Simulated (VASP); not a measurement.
# ZnPt (Pmmm) in VASP: further runs

ZnPt is run at these levels: PBEsol; tasks: single point.

Program: VASP 6.6.1. These are calculated values, not measurements. Logs are shortened: lines on timing, memory, paths and dates and some standing lists are left out, and cuts for length are marked.

### 1 The cell of the first run

It takes space group Pmmm (No. 47, orthorhombic). Conventional cell: a = 2.864 Å, b = 3.007 Å, c = 3.510 Å, α = 90.00°, β = 90.00°, γ = 90.00°. Zn (site symmetry mmm) has 8 Pt at 2.72 Å and 6 Zn at 2.86 to 3.51 Å within 3.6 Å. Within 3.6 Å of Pt (site symmetry mmm) lie 8 Zn at 2.72 Å and 6 Pt at 2.86 to 3.51 Å.

### 2 Single point, PBEsol (strain +0.0500 x Voigt [1, 0, 0, 0, 0, 0])

INCAR reads:

```
SYSTEM = ZnPt
  ALGO = Fast
  EDIFF = 1E-6
  ENCUT = 520
  GGA = PS
  ISIF = 2
  ISMEAR = 0
  LASPH = .True.
  LCHARG = .False.
  LREAL = .False.
  LWAVE = .False.
  NBANDS = 18
  NELM = 100
  PREC = Accurate
  SIGMA = 0.15
```

KPOINTS reads:

```
k-points
0
Gamma
  16 16 14
  0 0 0
```

POSCAR reads:

```
ZnPt
1.0
    3.0072000000      0.0000000000      0.0000000000
    0.0000000000      2.8640000000      0.0000000000
    0.0000000000      0.0000000000      3.5100000000
Zn Pt
1 1
Direct
    0.5000000000      0.5000000000      0.5000000000
    0.0000000000      0.0000000000      0.0000000000
```

Potentials or basis: VASP PAW PBE potentials, release 64 (Zn, Pt).

Launch:

```bash
> cat potpaw_PBE.64/Zn/POTCAR potpaw_PBE.64/Pt/POTCAR > POTCAR
> mpirun -np 1 vasp_std > vasp.out
```

OUTCAR:

```text
SYSTEM = ZnPt
   EDIFF = 1E-6
   ENCUT = 520
   GGA = PS
   ISIF = 2
   ISMEAR = 0
   LASPH = .True.
   LREAL = .False.
   NELM = 100
   PREC = Accurate

 ion  position               nearest neighbor table
   1  0.500  0.500  0.500-   2 2.72   2 2.72   2 2.72   2 2.72   2 2.72   2 2.72   2 2.72   2 2.72

   2  0.000  0.000  0.000-   1 2.72   1 2.72   1 2.72   1 2.72   1 2.72   1 2.72   1 2.72   1 2.72

  LATTYP: Found a simple orthorhombic cell.
 ALAT       =     2.8640000000
 B/A-ratio  =     1.0500000000
 C/A-ratio  =     1.2255586592

  Lattice vectors:

 A1 = (   0.0000000000,  -2.8640000000,   0.0000000000)
 A2 = (   3.0072000000,   0.0000000000,   0.0000000000)
 A3 = (   0.0000000000,   0.0000000000,   3.5100000000)

Analysis of symmetry for initial positions (statically):
=====================================================================
 Subroutine PRICEL returns:
 Original cell was already a primitive cell.

 Routine SETGRP: Setting up the symmetry group for a
 simple orthorhombic supercell.

 Subroutine GETGRP returns: Found  8 space group operations
 (whereof  8 operations were pure point group operations)
 out of a pool of  8 trial point group operations.

The static configuration has the point symmetry D_2h.

Analysis of symmetry for dynamics (positions and initial velocities):
=====================================================================
 Subroutine PRICEL returns:
 Original cell was already a primitive cell.

 Routine SETGRP: Setting up the symmetry group for a
 simple orthorhombic supercell.

 Subroutine GETGRP returns: Found  8 space group operations
 (whereof  8 operations were pure point group operations)
 out of a pool of  8 trial point group operations.

The dynamic configuration has the point symmetry D_2h.

 Subroutine INISYM returns: Found  8 space group operations
 (whereof  8 operations are pure point group operations),
 and found     1 'primitive' translations

----------------------------------------------------------------------------------------

                                     Primitive cell

  volume of cell :      30.2303

  direct lattice vectors                    reciprocal lattice vectors
     3.007200000  0.000000000  0.000000000     0.332535249  0.000000000  0.000000000
     0.000000000  2.864000000  0.000000000     0.000000000  0.349162011  0.000000000
     0.000000000  0.000000000  3.510000000     0.000000000  0.000000000  0.284900285

  length of vectors
     3.007200000  2.864000000  3.510000000     0.332535249  0.349162011  0.284900285

  position of ions in fractional coordinates (direct lattice)
     0.500000000  0.500000000  0.500000000
     0.000000000  0.000000000  0.000000000

  ion indices of the primitive-cell ions
   primitive index   ion index
                 1           1
                 2           2

----------------------------------------------------------------------------------------

 KPOINTS: k-points

Automatic generation of k-mesh.
 Grid dimensions read from file:
 generate k-points for:   16   16   14

 Generating k-lattice:

  Cartesian coordinates                     Fractional coordinates (reciprocal lattice)
     0.020783453  0.000000000  0.000000000     0.062500000  0.000000000  0.000000000
     0.000000000  0.021822626  0.000000000     0.000000000  0.062500000  0.000000000
     0.000000000  0.000000000  0.020350020     0.000000000  0.000000000  0.071428571

  Length of vectors
     0.020783453  0.021822626  0.020350020

  Shift w.r.t. Gamma in fractional coordinates (k-lattice)
     0.000000000  0.000000000  0.000000000

 Subroutine IBZKPT returns following result:
 ===========================================

 Found    648 irreducible k-points:

 Following reciprocal coordinates:
            Coordinates               Weight
  0.000000  0.000000  0.000000      1.000000
  0.062500  0.000000  0.000000      2.000000
  0.125000  0.000000  0.000000      2.000000
  0.187500  0.000000  0.000000      2.000000
  0.250000  0.000000  0.000000      2.000000
  0.312500  0.000000  0.000000      2.000000
[... 16 lines left out ...]
  0.250000  0.125000  0.000000      4.000000
  0.312500  0.125000  0.000000      4.000000
 [... further k-points ...]
   k-points           NKPTS =    648   k-points in BZ     NKDIM =    648   number of bands    NBANDS=     18
   number of dos      NEDOS =    301   number of ions     NIONS =      2
   total plane-waves  NPLWV =  16128
   dimension x,y,z NGX =    24 NGY =   24 NGZ =   28
   dimension x,y,z NGXF=    48 NGYF=   48 NGZF=   56
   ions per type =               1   1
   NGX,Y,Z   is equivalent  to a cutoff of  13.27, 13.93, 13.26 a.u.
   NGXF,Y,Z  is equivalent  to a cutoff of  26.54, 27.86, 26.52 a.u.
 SYSTEM =  ZnPt
   PREC   = accura    normal or accurate (medium, high low for compatibility)
   ISTART =      0    job   : 0-new  1-cont  2-samecut
   ICHARG =      2    charge: 1-file 2-atom 10-const
   ISPIN  =      1    spin polarized calculation?
   LNONCOLLINEAR =      F non collinear calculations
   LSORBIT =      F    spin-orbit coupling
   LASPH  =      T    aspherical Exc in radial PAW
   ENCUT  =  520.0 eV  38.22 Ry    6.18 a.u.   5.59  5.33  6.53*2*pi/ulx,y,z
   NELM   =    100;   NELMIN=  2; NELMDL= -5     # of ELM steps
   EDIFF  = 0.1E-05   stopping-criterion for ELM
   LREAL  =      F    real-space projection
   EDIFFG = 0.1E-04   stopping-criterion for IOM
   NSW    =      0    number of steps for IOM
   IBRION =     -1    ionic relax: 0-MD 1-quasi-New 2-CG
   NFREE  =      0    steps in history (QN), initial steepest desc. (CG)
   ISIF   =      2    stress and relaxation
   ISYM   =      2    0-nonsym 1-usesym 2-fastsym
   POTIM  = 0.5000    time-step for ionic-motion
   TEBEG  =    0.0;   TEEND  =   0.0 temperature during run
   PSTRESS=    0.0 pullay stress
   NELECT =      22.0000    total number of electrons
   NUPDOWN=      -1.0000    fix difference up-down
   EMIN   =  10.00;   EMAX   =-10.00  energy-range for DOS
   EFERMI =   0.00;   METHOD = LEGACY
   ISMEAR =     0;   SIGMA  =   0.15  broadening in eV -4-tet -1-fermi 0-gaus
   EFERMI_NEDOS =   21; number of points for ismear=-14 and -15
   IALGO  =     68    algorithm
   IMIX   =      4    mixing-type and parameters
     AMIX     =   0.40;   BMIX     =  1.00
     AMIX_MAG =   1.60;   BMIX_MAG =  1.00
  volume/ion in A,a.u.               =      15.12       102.00
  Fermi-wavevector in a.u.,A,eV,Ry     =   1.472544  2.782704 29.502675  2.168385
  Thomas-Fermi vector in A             =   2.587546
   LORBIT       =      0    0 simple, 1 ext, 2 COOP (PROOUT), +10 PAW based schemes
   GGA     = PS    functional components
   LHFCALC =     F    Hartree Fock is set to
   AEXX    =    0.0000 exact exchange contribution
   IVDW    =     0    specifies the selected vdW correction
   LEPSILON=     F    determine dielectric tensor
   LRPA    =     F    only Hartree local field effects (RPA)
 non-spin polarized calculation
 RMM-DIIS sequential band-by-band and
 Gauss-broadening in eV      SIGMA  =   0.15
  energy-cutoff  :      520.00
  volume of cell :       30.23
 maximum number of plane-waves:       833
 NGX is ok and might be reduce to    24
   NGX = 11   NGY = 11   NGZ = 13

 number of electron      22.0000016 magnetization

 Free energy of the ion-electron system (eV)
  ---------------------------------------------------
  ext. energy  EPLUGINS =         0.00000000
  ---------------------------------------------------
  free energy    TOTEN  =        -9.56028007 eV

  energy without entropy =       -9.55562890  energy(sigma->0) =       -9.55795449

 E-fermi :   6.5819     XC(G=0): -12.6918

 val. band max:        6.5789169312   @ k =   0.5000   0.5000   0.2857
 cond. band min:       6.5848551779   @ k =   0.5000   0.5000   0.3571
 fundamental gap:      0.0059382467
 Fermi energy:         6.5819151382

 k-point     1 :       0.0000    0.0000    0.0000
  band No.  band energies     occupation
      1      -3.3670      2.00000
      2      -0.8540      2.00000
      3      -0.8149      2.00000
      4      -0.2177      2.00000
      5      -0.1220      2.00000
      6       0.0162      2.00000
[... 10 lines left out ...]
     17      21.8784      0.00000
     18      23.9449      0.00000

 k-point     2 :       0.0625    0.0000    0.0000
  band No.  band energies     occupation
      1      -3.2898      2.00000
      2      -0.8404      2.00000
      3      -0.7920      2.00000
      4      -0.2218      2.00000
      5      -0.1172      2.00000
      6       0.0114      2.00000
[... 10 lines left out ...]
     17      21.7336      0.00000
     18      23.9228      0.00000

 k-point     3 :       0.1250    0.0000    0.0000
  band No.  band energies     occupation
      1      -3.0612      2.00000
      2      -0.8032      2.00000
      3      -0.7252      2.00000
      4      -0.2333      2.00000
      5      -0.1032      2.00000
      6      -0.0023      2.00000
[... 10 lines left out ...]
     17      22.5904      0.00000
     18      23.7473      0.00000

 k-point     4 :       0.1875    0.0000    0.0000
  band No.  band energies     occupation
      1      -2.6904      2.00000
      2      -0.7480      2.00000
      3      -0.6245      2.00000
      4      -0.2498      2.00000
      5      -0.0822      2.00000
      6      -0.0226      2.00000
[... 375 lines left out ...]
      4      -0.2820      2.00000
      5      -0.1028      2.00000
      6      -0.0510      2.00000
[... 10 lines left out ...]
     17      23.5195      0.00000
     18      24.1281      0.00000

 k-point    23 :       0.2500    0.1250    0.0000
  band No.  band energies     occupation
      1      -1.8982      2.00000
      2      -0.5903      2.00000
      3      -0.4796      2.00000
      4      -0.3124      2.00000
      5      -0.0978      2.00000
      6      -0.0577      2.00000
[... 10 lines left out ...]
     17      22.2984      0.00000
     18      23.7130      0.00000

 k-point    24 :       0.3125    0.1250    0.0000
  band No.  band energies     occupation
      1      -1.3582      2.00000
      2      -0.5261      2.00000
      3      -0.3900      2.00000
      4      -0.3353      2.00000
      5      -0.1022      2.00000
      6      -0.0212      2.00000
[... 10 lines left out ...]
     17      21.0465      0.00000
     18      22.4420      0.00000

 [... further k-points ...]

------------------------ aborting loop because EDIFF is reached ----------------------------------------

  FORCE on cell =-STRESS in cart. coord.  units (eV):
  Direction    XX          YY          ZZ          XY          YZ          ZX
  --------------------------------------------------------------------------------------
  -------------------------------------------------------------------------------------
  Total       -3.1882316     -1.7971765     -2.1778201     -0.0000000      0.0000000      0.0000000
  in kB     -168.9732655    -95.2486608   -115.4224104     -0.0000000      0.0000000      0.0000000
  external PRESSURE =    -126.5481122 kB  Pullay stress =       0.0000000 kB

 VOLUME and BASIS-vectors are now :
 -----------------------------------------------------------------------------
  energy-cutoff  :      520.00
  volume of cell :       30.23
      direct lattice vectors                 reciprocal lattice vectors
     3.007200000  0.000000000  0.000000000     0.332535249  0.000000000  0.000000000
     0.000000000  2.864000000  0.000000000     0.000000000  0.349162011  0.000000000
     0.000000000  0.000000000  3.510000000     0.000000000  0.000000000  0.284900285

 POSITION                                       TOTAL-FORCE (eV/Angst)
 -----------------------------------------------------------------------------------
      1.50360      1.43200      1.75500         0.000000      0.000000      0.000000
      0.00000      0.00000      0.00000         0.000000      0.000000      0.000000
 -----------------------------------------------------------------------------------
    total drift:                                0.000000      0.000000     -0.000000

  FREE ENERGIE OF THE ION-ELECTRON SYSTEM (eV)
  ---------------------------------------------------
  free  energy   TOTEN  =        -9.5602800728 eV

  energy  without entropy=       -9.5556289030  energy(sigma->0) =       -9.55795449
```

It took 1.7 min on 1 thread of Intel Xeon 6975P-C (Granite Rapids), shared host; peak memory 0.45 GiB.

Results:

```
Free energy            : -9.5603 eV
Pressure               : -12.7 GPa
Band gap on the k mesh : zero (bands 11 and 12 overlap by 4.35 eV)
```

Levels at points of the mesh, in eV from the Fermi level:
```
           k point  band 7  band 8  band 9  band 10  band 11  band 12  band 13  band 14  band 15  band 16
(0.00, 0.00, 0.00)   -4.29   -3.70   -1.57    -1.33    -0.97     2.82     7.09     8.69     8.77    14.08
(0.50, 0.00, 0.00)   -4.37   -4.09   -3.83    -2.25    -1.41     0.48     9.02     9.56    10.92    12.33
(0.00, 0.50, 0.00)   -3.88   -3.84   -3.79    -2.78    -1.65     1.33     9.43     9.97    11.30    12.06
(0.50, 0.50, 0.00)   -2.56   -2.50   -2.30    -0.48    -0.27    -0.02     4.54     5.09     9.15    11.79
(0.00, 0.00, 0.50)   -5.64   -4.54   -2.55    -2.10    -1.61    -1.03    11.81    12.49    12.75    13.81
(0.50, 0.00, 0.50)   -4.14   -1.78   -1.73    -1.45    -1.37    -1.17     2.28     3.79    13.56    15.39
(0.00, 0.50, 0.50)   -3.69   -2.19   -1.66    -1.52    -1.01    -0.94     3.23     4.13    12.31    14.48
(0.50, 0.50, 0.50)   -4.84   -4.69   -1.14     0.01     2.49     4.93     5.00     5.35     6.41     6.58
```

Caveat: the cell differs from its parent crystal (strain +0.0500 x Voigt [1, 0, 0, 0, 0, 0]); the stress differs along the axes, from -17 to -10 GPa; the PAW data sets were made with another functional, which shifts forces and pressure a little; spin-orbit coupling is left out, which moves the levels of the heavy elements.

### 3 Single point, PBEsol (strain +0.0750 x Voigt [1, 0, 0, 0, 0, 0])

INCAR reads:

```
ALGO = Fast
EDIFF = 1E-7
ENCUT = 520
GGA = PS
ISIF = 2
ISMEAR = 0
LASPH = True
LCHARG = False
LREAL = False
LWAVE = False
NBANDS = 18
NELM = 80
PREC = Accurate
SIGMA = 0.15
```

KPOINTS reads:

```
k-points
0
Gamma
  16 16 14
```

POSCAR: that of step 2 with these lines changed.

```diff
@@ -2,3 +2,3 @@
 1.0
-    3.0072000000      0.0000000000      0.0000000000
+    3.0788000000      0.0000000000      0.0000000000
     0.0000000000      2.8640000000      0.0000000000
```

Potentials or basis: VASP PAW PBE potentials, release 64 (Zn, Pt).

Launch:

```bash
> cat potpaw_PBE.64/Zn/POTCAR potpaw_PBE.64/Pt/POTCAR > POTCAR
> mpirun -np 1 vasp_std > vasp.out
```

Run time: 2.3 min. Hardware: 1 thread of Intel Xeon 6975P-C (Granite Rapids), shared host; peak memory 0.46 GiB.

Results (log left out):

* Free energy: -9.4754 eV
* Pressure: -15.4 GPa
* Band gap on the k mesh: zero (bands 11 and 12 overlap by 4.13 eV)

Stress tensor (GPa, compression positive):
```
-20.69   0.00   0.00
  0.00 -11.37   0.00
  0.00   0.00 -14.21
```

Levels at points of the mesh, in eV from the Fermi level:
| k point | band 7 | band 8 | band 9 | band 10 | band 11 | band 12 | band 13 | band 14 | band 15 | band 16 |
| --- | --- | --- | --- | --- | --- | --- | --- | --- | --- | --- |
| (0.00, 0.00, 0.00) | -4.20 | -3.58 | -1.60 | -1.25 | -0.98 | 2.99 | 6.52 | 8.56 | 8.96 | 13.54 |
| (0.50, 0.00, 0.00) | -4.47 | -4.02 | -3.65 | -2.10 | -1.32 | 0.19 | 8.98 | 9.49 | 10.68 | 12.31 |
| (0.00, 0.50, 0.00) | -3.73 | -3.70 | -3.59 | -2.84 | -1.67 | 1.40 | 9.58 | 10.09 | 11.24 | 11.87 |
| (0.50, 0.50, 0.00) | -2.55 | -2.49 | -2.20 | -0.51 | -0.21 | -0.11 | 4.34 | 4.86 | 9.18 | 11.78 |
| (0.00, 0.00, 0.50) | -5.52 | -4.38 | -2.62 | -1.97 | -1.48 | -1.04 | 11.41 | 11.95 | 12.14 | 13.86 |
| (0.50, 0.00, 0.50) | -4.12 | -1.67 | -1.66 | -1.40 | -1.38 | -1.17 | 1.95 | 3.60 | 13.56 | 15.44 |
| (0.00, 0.50, 0.50) | -3.48 | -2.24 | -1.69 | -1.35 | -0.93 | -0.77 | 3.31 | 4.09 | 11.77 | 14.09 |
| (0.50, 0.50, 0.50) | -4.74 | -4.52 | -1.09 | -0.07 | 2.39 | 4.85 | 4.96 | 5.28 | 6.19 | 6.38 |

Caveat: the cell differs from its parent crystal (strain +0.0750 x Voigt [1, 0, 0, 0, 0, 0]); the stress differs along the axes, from -21 to -11 GPa; the PAW data sets were made with another functional, which shifts forces and pressure a little; spin-orbit coupling is left out, which moves the levels of the heavy elements.

[end of part 1 of 2]
